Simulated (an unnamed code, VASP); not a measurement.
## Cross-check of SiGe7 (Si0.14Ge0.86, diamond-type random alloy) between VASP and the unnamed code

Aim: how closely do two programs agree when they are given the same cell, functional and k mesh? The cell is invented: As first built, before any earlier steps moved the atoms or strained the cell (in the runner's words): 1x1x1 conventional cells of the Ge type (8 atoms: 1 Si, 7 Ge); Ge/Si share their sites, the best of 600 random draws by like-pair counts in two shells; start lattice by linear mixing of the end members' cells; atoms moved at random by 0.02 A. It may not be a known or stable phase. The cell is taken from a series of runs on this material, whose earlier steps may have relaxed, scaled, displaced or heated it; both programs get it as it stands.

Main program and level: unnamed code; plane waves, with VASP 6.6.1 beside it; LDA and PBE.

## (1) The starting structure

The structure is cubic, space group P-43m (No. 215). The conventional cell has a = 5.588 Å, b = 5.588 Å, c = 5.588 Å, α = 90.00°, β = 90.00°, γ = 90.00°. Si has 4 Ge at 2.39 Å nearest. Nearest to Ge lie 4 Ge at 2.43 Å. Nearest to Ge lie 1 Si at 2.39 Å and 3 Ge at 2.43 Å. It derives from Ge. Farther neighbours are not listed.

## (2) the unnamed code: single point, LDA

The unnamed code runs on its default PAW (the set named soft_2) files.

With cell and atoms fixed, the geometry can't cause a difference; cores, projectors, grids and the points listed under the comparison can.

Input file input.yaml:

```yaml
crystal:
  lattice:
    - [5.58764, 4.0e-05, -6.0e-05]
    - [4.0e-05, 5.58762, 1.0e-05]
    - [-6.0e-05, 1.0e-05, 5.58739]
  atoms:
    - { symbol: Si, position: [0.00144, 0.49981, 0.99959] }
    - { symbol: Ge, position: [0.00147, 0.99978, 0.49965] }
    - { symbol: Ge, position: [0.24862, 0.74704, 0.24673] }
    - { symbol: Ge, position: [0.24866, 0.25265, 0.75242] }
    - { symbol: Ge, position: [0.50149, 0.99984, 0.99959] }
    - { symbol: Ge, position: [0.75422, 0.74696, 0.75239] }
    - { symbol: Ge, position: [0.50141, 0.49981, 0.49953] }
    - { symbol: Ge, position: [0.75432, 0.25261, 0.24681] }
kpoints:
  mp_grid: { grid: [4, 4, 4] }
hamiltonian:
  xc: lda
scf:
  occupations: { method: fermi_dirac, width: 0.01 }
output:
  forces: true
  stress: true
  eigenvalues: true
```

Launch:

```
> dft run input.yaml --threads 32 --pin off --max-ram 143360MiB --backend cuda --events-out ev --progress --plain --runs-dir out
```

Numbers of over 12 decimals in the logs are rounded to 6 here.

The program printed:

```text
Engine: dft, aarch64-unknown-linux-gnu
Pseudopotentials: kind: paw
Pseudopotential: Si, paw, valence charge 4, recommended cutoff 420 eV (normal), Si.paw
Pseudopotential: Ge, paw, valence charge 14, recommended cutoff 420 eV (normal), Ge.paw
concurrent solve slots: 18 of 32 are kept, ahead of what memory takes: no pass of the eigensolver takes more rounds on 18
device memory: the entry about to start is reckoned to put 12.6 GiB on a device that reports 182.5 GiB free
GPU FFT provider: cuFFT
GPU libraries: cuBLAS 13.8.1, cuFFT 12.4.0, cuSOLVER 12.3.2
GPU matrix products: emulated (plane waves: as basis.precision tells), large ones in fixed point in workspaces of 1.00 GiB
Crystal: 8 atoms, lattice volume = 174.447 Å³
Basis set: ecut = 420 eV, 3407 PW (Γ)
Bands: 62, of which v1, the nominal top of the filled ones, is band 51 counted from 1 (50 counted from 0)
k-points: 36 of 64 (time reversal used)
PAW frozen core: Si, regenerated for the run's functional, and the local potential with it (the file was generated under x = pbe(κ = 0.804, μ = 0.219515), c = pbe(β = 0.066725))
PAW frozen core: Ge, regenerated for the run's functional, and the local potential with it (the file was generated under x = pbe(κ = 0.804, μ = 0.219515), c = pbe(β = 0.066725))
GPU buffer pool allocated for 64000 grid points (all kernels)
GPU transforms: local potential and band sums: pruned to the plane-wave sphere, on 40×40×40
automatic band count: iteration 3 solves 61 bands in place of 62: the levels show a gap, and the empty bands left out lie too high to hold charge; the band table lists the bands solved (type scf.n_extra_bands for more)
SCF converged after 7 iterations
Free energy (F): -30118.602188 eV
Internal energy: -30118.602186 eV  (E = F + TS)
E sigma→0 (E₀):  -30118.602187 eV
Entropy (-TS):   -0.000002 eV (-0.000 meV/atom)
Fermi energy:    8.387362 eV
--- Forces (eV/Å), atoms counted from 1 ---
  atom   1  Si     0.00002657     0.00029067    -0.00030332
  atom   2  Ge     0.00000107     0.00051414    -0.00027632
  atom   3  Ge     0.00079166     0.00030394     0.00100778
  atom   4  Ge    -0.00000541    -0.00102955    -0.00099634
  atom   5  Ge    -0.00005080    -0.00022784     0.00021071
  atom   6  Ge    -0.00018823     0.00060193    -0.00049469
  atom   7  Ge     0.00085425     0.00001126     0.00019304
  atom   8  Ge    -0.00143223    -0.00046472     0.00066068
  max |Σ_I F_I| component: 3.14e-6 eV/Å
--- Stress (GPa, compression-positive) ---
       -0.035795      -0.000834       0.001028
       -0.000834      -0.035511      -0.000738
        0.001028      -0.000738      -0.032275
  P = ⅓ Tr σ = -0.0345 GPa (-0.345 kbar)
--- Band table (eV; the first three rows and the last of 36) ---
```

Elapsed: 2.4 s, on 1 × NVIDIA GB200 with 32 threads of Arm Neoverse V2, shared host; peak memory 1.1 GiB.

The run ends at a pressure of -0.03 GPa, with forces up to 0.0016 eV/Å.

## (3) VASP: single point, LDA

The same cell, functional (in two slightly different forms), mesh and smearing now go to VASP, with its own data sets.

Lines of VASP's logs that name or quote its potential files are left out.

Input file INCAR:

```
SYSTEM = SiGe7
PREC = Accurate
ENCUT = 410
EDIFF = 1E-06
NELM = 120
ISMEAR = -1
SIGMA = 0.01
LREAL = .FALSE.
ALGO = Normal
GGA = PW92
NBANDS = 63
LORBIT = 11
LWAVE = .FALSE.
LCHARG = .FALSE.
ISIF = 2
LASPH = .TRUE.
GGA_COMPAT = .FALSE.
EFERMI = MIDGAP
KPAR = 8
```

Input file POSCAR:

```
SiGe7
1.0
    5.5876400000      0.0000400000     -0.0000600000
    0.0000400000      5.5876200000      0.0000100000
   -0.0000600000      0.0000100000      5.5873900000
Si Ge
1 7
Direct
    0.0014400000      0.4998100000      0.9995900000
    0.0014550000      0.9998100000      0.4996450000
    0.2486000000      0.7470400000      0.2467500000
    0.2486600000      0.2526300000      0.7524450000
    0.5014950000      0.9998100000      0.9996050000
    0.7542300000      0.7469600000      0.7523800000
    0.5013950000      0.4998100000      0.4995450000
    0.7542950000      0.2526300000      0.2468100000
```

Input file KPOINTS:

```
Automatic mesh
0
Gamma
4 4 4
0 0 0
```

Potentials, in the order of the species: Si and Ge_d (LDA family, release 64).

Launch:

```
> mpirun -np 8 vasp_std
```

The program printed:

```text
[banner, memory and clock lines left out]
running    8 mpi-ranks, on    1 nodes
 distrk:  each k-point on    1 cores,    8 groups
 distr:  one band on    1 cores,    1 groups

 POSCAR found type information on POSCAR SiGe
 POSCAR found :  2 types and       8 ions
|                                                                             |
|           W    W    AA    RRRRR   N    N  II  N    N   GGGG   !!!           |
|           W    W   A  A   R    R  NN   N  II  NN   N  G    G  !!!           |
|           W    W  A    A  R    R  N N  N  II  N N  N  G       !!!           |
|           W WW W  AAAAAA  RRRRR   N  N N  II  N  N N  G  GGG   !            |
|           WW  WW  A    A  R   R   N   NN  II  N   NN  G    G                |
|           W    W  A    A  R    R  N    N  II  N    N   GGGG   !!!           |
|                                                                             |
|     For optimal performance we recommend to set                             |
|       NCORE = 2 up to number-of-cores-per-socket                            |
|     NCORE specifies how many cores store one orbital (NPAR=cpu/NCORE).      |
|     This setting can greatly improve the performance of VASP for DFT.       |
|     The default, NCORE=1 might be grossly inefficient on modern             |
|     multi-core architectures or massively parallel machines. Do your        |
|     Unfortunately you need to use the default for GW and RPA                |
|     calculations (for HF NCORE is supported but not extensively tested      |
|     yet).                                                                   |
|                                                                             |

|                                                                             |
|               ----> ADVICE to this user running VASP <----                  |
|                                                                             |
|     You enforced a specific xc type in the INCAR file but a different       |
|     [... a line on the potential file left out ...]
|     I HOPE YOU KNOW WHAT YOU ARE DOING!                                     |
|                                                                             |

 LDA part: xc-table for (Slater(with rela. corr.)+PW92), standard interpolation
 POSCAR, INCAR and KPOINTS ok, starting setup
 FFT: planning ... GRIDC
 FFT: planning ... GRID_SOFT
 FFT: planning ... GRID
 WAVECAR not read
 entering main loop
       N       E                     dE             d eps       ncg     rms          rms(c)
DAV:   1     0.113422625730E+04    0.11342E+04   -0.41608E+04  5498   0.379E+03
DAV:   2     0.177439217001E+03   -0.95679E+03   -0.92343E+03  4536   0.969E+02
DAV:   3    -0.259534065655E+02   -0.20339E+03   -0.19872E+03  4772   0.234E+02
DAV:   4    -0.425598566367E+02   -0.16606E+02   -0.16447E+02  5372   0.759E+01
DAV:   5    -0.429958449690E+02   -0.43599E+00   -0.43545E+00  5153   0.142E+01    0.730E+00
DAV:   6    -0.424787249758E+02    0.51712E+00   -0.29762E-01  6077   0.346E+00    0.416E+00
DAV:   7    -0.422203154108E+02    0.25841E+00   -0.39369E-01  4966   0.411E+00    0.316E-01
DAV:   8    -0.422236303621E+02   -0.33150E-02   -0.42445E-02  5352   0.466E+00    0.223E-01
DAV:   9    -0.422241912479E+02   -0.56089E-03   -0.46533E-03  7550   0.127E+00    0.113E-01
DAV:  10    -0.422242800966E+02   -0.88849E-04   -0.56770E-04  7354   0.439E-01    0.361E-02
DAV:  11    -0.422243421651E+02   -0.62069E-04   -0.46534E-04  5074   0.226E-01    0.135E-02
DAV:  12    -0.422243382153E+02    0.39498E-05   -0.35867E-05  5009   0.278E-01    0.617E-03
DAV:  13    -0.422243393144E+02   -0.10991E-05   -0.72331E-06  5313   0.459E-02    0.344E-03
DAV:  14    -0.422243393178E+02   -0.34270E-08   -0.50026E-06  4158   0.922E-02
   1 F= -.42224339E+02 E0= -.42224339E+02  d E =-.903211E-06
```

Hardware: 8 MPI ranks of Intel Xeon Platinum 8488C (Sapphire Rapids), shared host.

From OUTCAR (step 3):

```text
ion  position               nearest neighbor table
   1  0.001  0.500  1.000-   4 2.39   3 2.39   8 2.39   6 2.39
   2  0.001  1.000  0.500-   8 2.43   3 2.43   6 2.43   4 2.43
   3  0.249  0.747  0.247-   1 2.39   7 2.43   2 2.43   5 2.43
   4  0.249  0.253  0.752-   1 2.39   5 2.43   7 2.43   2 2.43
   5  0.501  1.000  1.000-   4 2.43   6 2.43   3 2.43   8 2.43
   6  0.754  0.747  0.752-   1 2.39   5 2.43   2 2.43   7 2.43
   7  0.501  0.500  0.500-   3 2.43   8 2.43   6 2.43   4 2.43
   8  0.754  0.253  0.247-   1 2.39   2 2.43   7 2.43   5 2.43

  LATTYP: Found a simple monoclinic cell.
 ALAT       =     5.5873900003
 B/A-ratio  =     1.0000411641
 C/A-ratio  =     1.4142603876
 COS(beta)  =    -0.7070985556

 Subroutine GETGRP returns: Found  1 space group operations
 (whereof  1 operations were pure point group operations)

The static configuration has the point symmetry C_1 .

 Found     36 irreducible k-points:

   k-points           NKPTS =     36   k-points in BZ     NKDIM =     36   number of bands    NBANDS=     63

   dimension x,y,z NGX =    40 NGY =   40 NGZ =   40
   dimension x,y,z NGXF=    80 NGYF=   80 NGZF=   80

   ENCUT  =  410.0 eV  30.13 Ry    5.49 a.u.   9.23  9.23  9.22*2*pi/ulx,y,z

   NELECT =     102.0000    total number of electrons

 k-points in reciprocal lattice and weights: Automatic mesh
   0.00000000  0.00000000  0.00000000       0.016
   0.25000000  0.00000000  0.00000000       0.031
   0.50000000  0.00000000  0.00000000       0.016
   0.00000000  0.25000000  0.00000000       0.031
   0.25000000  0.25000000  0.00000000       0.031
   0.25000000 -0.25000000  0.00000000       0.031
   0.50000000  0.25000000  0.00000000       0.031
   0.00000000  0.50000000  0.00000000       0.016
   0.25000000  0.50000000  0.00000000       0.031
[...]
0.25000000  0.50000000  0.50000000       0.031
   0.50000000  0.50000000  0.50000000       0.016

 average (electrostatic) potential at core
       1 -86.2839       2 -75.0329       3 -75.0037       4 -75.0036       5 -75.0330
       6 -75.0035       7 -75.0329       8 -75.0038

 E-fermi :   5.1586

 k-point     1 :       0.0000    0.0000    0.0000
  band No.  band energies     occupation
    ...
     47       1.9759      2.00000
     48       1.9760      2.00000
     49       5.0580      1.99991
     50       5.0581      1.99991
     51       5.0585      1.99991
     52       5.5145      0.00000
     53       5.5755      0.00000
     54       5.5758      0.00000
     55       5.6833      0.00000
     56       5.6836      0.00000
    ...

 k-point     2 :       0.2500    0.0000    0.0000
  band No.  band energies     occupation
    ...
     47       2.2137      2.00000
     48       2.2138      2.00000
     49       2.8574      2.00000
     50       4.1802      2.00000
     51       4.1804      2.00000
     52       5.5249      0.00000
     53       6.4719      0.00000
     54       6.8647      0.00000
     55       6.8989      0.00000
     56       6.8992      0.00000
    ...

 k-point     3 :       0.5000    0.0000    0.0000
  band No.  band energies     occupation
    ...
     47       1.0768      2.00000
     48       2.9339      2.00000
     49       2.9340      2.00000
     50       3.0617      2.00000
     51       3.0617      2.00000
     52       5.9067      0.00000
     53       6.0960      0.00000
     54       7.7842      0.00000
     55       7.8949      0.00000
     56       9.3728      0.00000
    ...

  Total       -0.3188962     -0.3199395     -0.3162813     -0.0012698     -0.0010502      0.0011127
  in kB       -2.9288398     -2.9384224     -2.9048243     -0.0116625     -0.0096449      0.0102197
  external PRESSURE =      -2.9240288 kB  Pullay stress =       0.0000000 kB

  energy-cutoff  :      410.00
  volume of cell :      174.45
      direct lattice vectors                 reciprocal lattice vectors
     5.587640000  0.000040000 -0.000060000     0.178966433 -0.000001281  0.000001922
     0.000040000  5.587620000  0.000010000    -0.000001281  0.178967074 -0.000000320
    -0.000060000  0.000010000  5.587390000     0.000001922 -0.000000320  0.178974441

 POSITION                                       TOTAL-FORCE (eV/Angst)
 -----------------------------------------------------------------------------------
      0.00801      2.79276      5.58510         0.000125      0.000222     -0.000191
      0.00814      5.58656      2.79172        -0.000204      0.000159     -0.000044
      1.38910      4.17419      1.37868        -0.001352     -0.001735     -0.001192
      1.38939      1.41162      4.20419        -0.002001      0.001279      0.000782
      2.80215      5.58659      5.58516        -0.000495      0.000154      0.000223
      4.21435      4.17377      4.20380         0.002241     -0.001585      0.001787
      2.80160      2.79277      2.79113         0.000218      0.000028      0.000675
      4.21472      1.41163      1.37898         0.001469      0.001477     -0.002041
 -----------------------------------------------------------------------------------
    total drift:                               -0.002331      0.000499      0.000721

  FREE ENERGIE OF THE ION-ELECTRON SYSTEM (eV)
  ---------------------------------------------------
  free  energy   TOTEN  =       -42.2243393178 eV

  energy  without entropy=      -42.2243384146  energy(sigma->0) =      -42.22433887

 total charge
# of ion       s       p       d       tot
------------------------------------------
    1        0.769   0.897   0.000   1.667
    2        1.135   1.295  10.027  12.457
    3        1.132   1.313  10.027  12.473
    4        1.132   1.313  10.027  12.473
    5        1.135   1.295  10.027  12.457
    6        1.132   1.313  10.027  12.473
    7        1.135   1.295  10.027  12.457
    8        1.132   1.313  10.027  12.473
--------------------------------------------------
tot          8.701  10.037  70.189  88.927

[... 3 further parts left out ...]
```

The run ends at a pressure of -0.29 GPa, with forces up to 0.0033 eV/Å.

## (4) Comparison

Known differences besides the potentials themselves: the cutoff is 420 eV in the unnamed code and 410 eV in VASP; VASP's log shows a relativistic correction to its local exchange, the unnamed code's none. Total energies have different zeros and are not compared.

Both answers:

| quantity | unnamed code | VASP | difference |
| --- | --- | --- | --- |
| gap on the k mesh (eV) | 0.180 | 0.200 | -0.021 |

The largest component of a force difference here is 3 meV/Å. A gap on the mesh is an upper bound, since the band edges may lie between its points.

## (5) VASP: single point, PBE, pair 2

A single point takes one fixed geometry, so differences don't come from the geometry; what else differs is listed under the comparison. The cell compared in this pair holds 186.78 Å³, against 174.45 Å³ for the pair before.

Edit INCAR of step 3 so:

```diff
@@ -9,3 +9,3 @@
 ALGO = Normal
-GGA = PW92
+GGA = PE
 NBANDS = 63
@@ -17,3 +17,2 @@
 GGA_COMPAT = .FALSE.
-EFERMI = MIDGAP
 KPAR = 8
```

Input file POSCAR:

```
SiGe7
1.0
    5.7162800000     -0.0000900000      0.0000900000
   -0.0000900000      5.7161400000      0.0002600000
    0.0000900000      0.0002600000      5.7161600000
Si Ge
1 7
Direct
    0.0012900000      0.4998800000      0.9995100000
    0.0016300000      0.9995900000      0.5000000000
    0.2480900000      0.7467900000      0.2460300000
    0.2483100000      0.2532100000      0.7529700000
    0.5017100000      0.0000100000      0.9996800000
    0.7543500000      0.7463300000      0.7527100000
    0.5011700000      0.4997200000      0.4992000000
    0.7550900000      0.2529700000      0.2466100000
```

KPOINTS is that of step 3.

PAW data sets: Si and Ge_d (PBE family, release 64).

Launch:

```
> mpirun -np 8 vasp_std
```

The program printed:

```text
[banner, memory and clock lines left out]
running    8 mpi-ranks, on    1 nodes
[...]
[... a notice as in an earlier step ...]

 LDA part: xc-table for (Slater+PW92), standard interpolation
 POSCAR, INCAR and KPOINTS ok, starting setup
[...]
entering main loop
       N       E                     dE             d eps       ncg     rms          rms(c)
DAV:   1     0.112316052653E+04    0.11232E+04   -0.41879E+04  5543   0.377E+03
DAV:   2     0.180476965260E+03   -0.94268E+03   -0.91090E+03  4536   0.968E+02
DAV:   3    -0.203223125001E+02   -0.20080E+03   -0.19560E+03  4810   0.232E+02
DAV:   4    -0.368073802559E+02   -0.16485E+02   -0.16311E+02  5333   0.750E+01
[...]
DAV:  12    -0.369289636751E+02   -0.65840E-05   -0.74708E-05  5651   0.385E-01    0.523E-03
DAV:  13    -0.369289665086E+02   -0.28335E-05   -0.20140E-05  5356   0.800E-02    0.233E-03
DAV:  14    -0.369289667855E+02   -0.27690E-06   -0.15844E-06  3125   0.331E-02
   1 F= -.36928967E+02 E0= -.36928630E+02  d E =-.673719E-03
```

From OUTCAR (step 5):

```text
  Total       -0.3072607     -0.3071334     -0.3073660      0.0059147     -0.0090379     -0.0078477
  in kB       -2.6357057     -2.6346137     -2.6366090      0.0507366     -0.0775279     -0.0673184
  external PRESSURE =      -2.6356428 kB  Pullay stress =       0.0000000 kB

 POSITION                                       TOTAL-FORCE (eV/Angst)
 -----------------------------------------------------------------------------------
      0.00742      2.85764      5.71349         0.002029     -0.000799      0.001146
      0.00927      5.71393      2.85834        -0.000616      0.002733     -0.003993
      1.41811      4.26880      1.40656        -0.000944     -0.004607      0.002579
      1.41945      1.44756      4.30419        -0.003838     -0.001718      0.002292
      2.86800      0.00027      5.71438         0.000171     -0.000495     -0.002638
      4.31208      4.26625      4.30287         0.001688      0.001086      0.002109
      2.86483      2.85655      2.85368         0.005005      0.002940      0.000806
      4.31631      1.44601      1.40980        -0.003495      0.000860     -0.002301
 -----------------------------------------------------------------------------------
    total drift:                                0.003993     -0.000624     -0.000976

  FREE ENERGIE OF THE ION-ELECTRON SYSTEM (eV)
  ---------------------------------------------------
  free  energy   TOTEN  =       -36.9289667855 eV

  energy  without entropy=      -36.9282930662  energy(sigma->0) =      -36.92862993

[... 1 part as in an earlier step ...]

[... 2 further parts left out ...]
[key lines of the parts left out:]
E-fermi :   4.6591
```

The k-mesh is coarse for a metal.

The run ends at a pressure of -0.26 GPa, with forces up to 0.0059 eV/Å.

(Continued in part 2 of 2.)

[Lines on the potential files, build, host, timing and source positions are cut from VASP's logs without a mark.]

[Logs are printed without paths, hosts, clocks, repeated set-up lines and the standing remarks that a program may print on its own settings, such as how far it seeks lower states.]

[Hosts, paths, dates, database ids (printed as entryN), source tags and the programs' standing remarks are cut or masked in the printed files.]

[VASP runs that did not converge can be left out without a line of their own.]
